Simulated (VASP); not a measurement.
Something may be wrong with this VASP 6.6.1 calculation of NaH.

Contents of INCAR:

```
SYSTEM = NaH
GGA = PS ; PREC = Accurate
ENCUT = 340 ; EDIFF = 1E-7
ALGO = Normal ; LREAL = .FALSE.
LASPH = .TRUE. ; ISMEAR = 0
SIGMA = 0.03 ; ISYM = 0
LWAVE = .FALSE. ; LCHARG = .FALSE.
IBRION = 0 ; SMASS = -2
POTIM = 10 ; NSW = 9
NELMIN = 4 ; KPAR = 2
```

Contents of KPOINTS:

```
Automatic mesh
0
Gamma
  5 5 5
  0 0 0
```

The input POSCAR:

```
NaH
1.0
    2.9551240000      0.0000000000      0.0000000000
    0.0000000000      2.9551240000      0.0000000000
    0.0000000000      0.0000000000      2.9551240000
Na H
1 1
Direct
   -0.0006565130     -0.0006565130     -0.0006565130
    0.5149732953      0.5149732953      0.5149732953

    0.0004850193   0.0004850193   0.0004850193
   -0.0110619861  -0.0110619861  -0.0110619861
```

Potentials or basis: VASP PAW PBE potentials, release 64 (Na_pv, H).

Command:

```bash
$ cat potpaw_PBE.64/Na_pv/POTCAR potpaw_PBE.64/H/POTCAR > POTCAR
$ mpirun -np 2 vasp_std > vasp.out
```

OUTCAR:

```text
SYSTEM = NaH
   GGA = PS
   PREC = Accurate
   ENCUT = 340
   EDIFF = 1E-7
   LREAL = .FALSE.
   LASPH = .TRUE.
   ISMEAR = 0
   ISYM = 0
   IBRION = 0
   POTIM = 10
   NSW = 9
   NELMIN = 4

 Found     63 irreducible k-points:

 Following reciprocal coordinates:
            Coordinates               Weight
  0.000000  0.000000  0.000000      1.000000
  0.200000  0.000000  0.000000      2.000000
  0.000000  0.200000  0.000000      2.000000
  0.000000  0.000000  0.200000      2.000000
  0.400000  0.000000  0.000000      2.000000
  0.000000  0.400000  0.000000      2.000000
   k-points           NKPTS =     63   k-points in BZ     NKDIM =     63   number of bands    NBANDS=      8
[... 1 line left out ...]
   total plane-waves  NPLWV =   5832
[... 377 lines left out ...]

 Free energy of the ion-electron system (eV)
  ---------------------------------------------------
  ext. energy  EPLUGINS =         0.00000000
  ---------------------------------------------------
  free energy    TOTEN  =         0.98962852 eV

  energy without entropy =        0.98962852  energy(sigma->0) =        0.98962852

 E-fermi :   1.5563     XC(G=0):  -8.0786

 val. band max:        1.3064194477   @ k =  -0.4000   0.4000   0.4000
 cond. band min:       2.7074019932   @ k =   0.0000   0.4000   0.0000
[... 1 line left out ...]
 Fermi energy:         1.5562693998

[... 66 lines left out ...]
 [... further k-points ...]

------------------------ aborting loop because EDIFF is reached ----------------------------------------

 VOLUME and BASIS-vectors are now :
 -----------------------------------------------------------------------------
  energy-cutoff  :      340.00
  volume of cell :       25.81
      direct lattice vectors                 reciprocal lattice vectors
     2.955124000  0.000000000  0.000000000     0.338395275  0.000000000  0.000000000
     0.000000000  2.955124000  0.000000000     0.000000000  0.338395275  0.000000000
     0.000000000  0.000000000  2.955124000     0.000000000  0.000000000  0.338395275
[... 14 lines left out ...]
  ENERGY OF THE ELECTRON-ION-THERMOSTAT SYSTEM (eV)
  ---------------------------------------------------
% ion-electron   TOTEN  =         0.989629  see above
  kinetic energy EKIN   =         0.019864
  kin. lattice  EKIN_LAT=         0.000000  (temperature  153.68 K)
  nose potential ES     =         0.000000
  nose kinetic   EPS    =         0.000000
  ---------------------------------------------------
  total energy   ETOTAL =         1.009493 eV
```

On the terminal:

```text
POSCAR found type information on POSCAR NaH
 POSCAR found :  2 types and       2 ions
 scaLAPACK will be used
[... 59 lines left out ...]
 positions are collinear
 bond charge predicted
 prediction of wavefunctions
 wavefunctions rotated
```

**Question.** How did it end, and where is the flaw?

**Answer.** The run converged. The input holds a flaw that was put in on purpose: POTIM multiplies the typed steps tenfold (POTIM = 10). The program doesn't stop on it, so the numbers can't be trusted though the run ends normally.

A sound run on the same cell differs in these lines of the main input:
```diff
@@ -9 +9 @@
-POTIM = 10 ; NSW = 9
+POTIM = 1 ; NSW = 9
```

Timing: of two timed runs behind this (inputs of 2 atoms), the shorter took 20 s of wall time and the longer 23 s, on 2 MPI ranks of AMD EPYC 7R43 (Zen 3). The hosts were shared with other jobs.
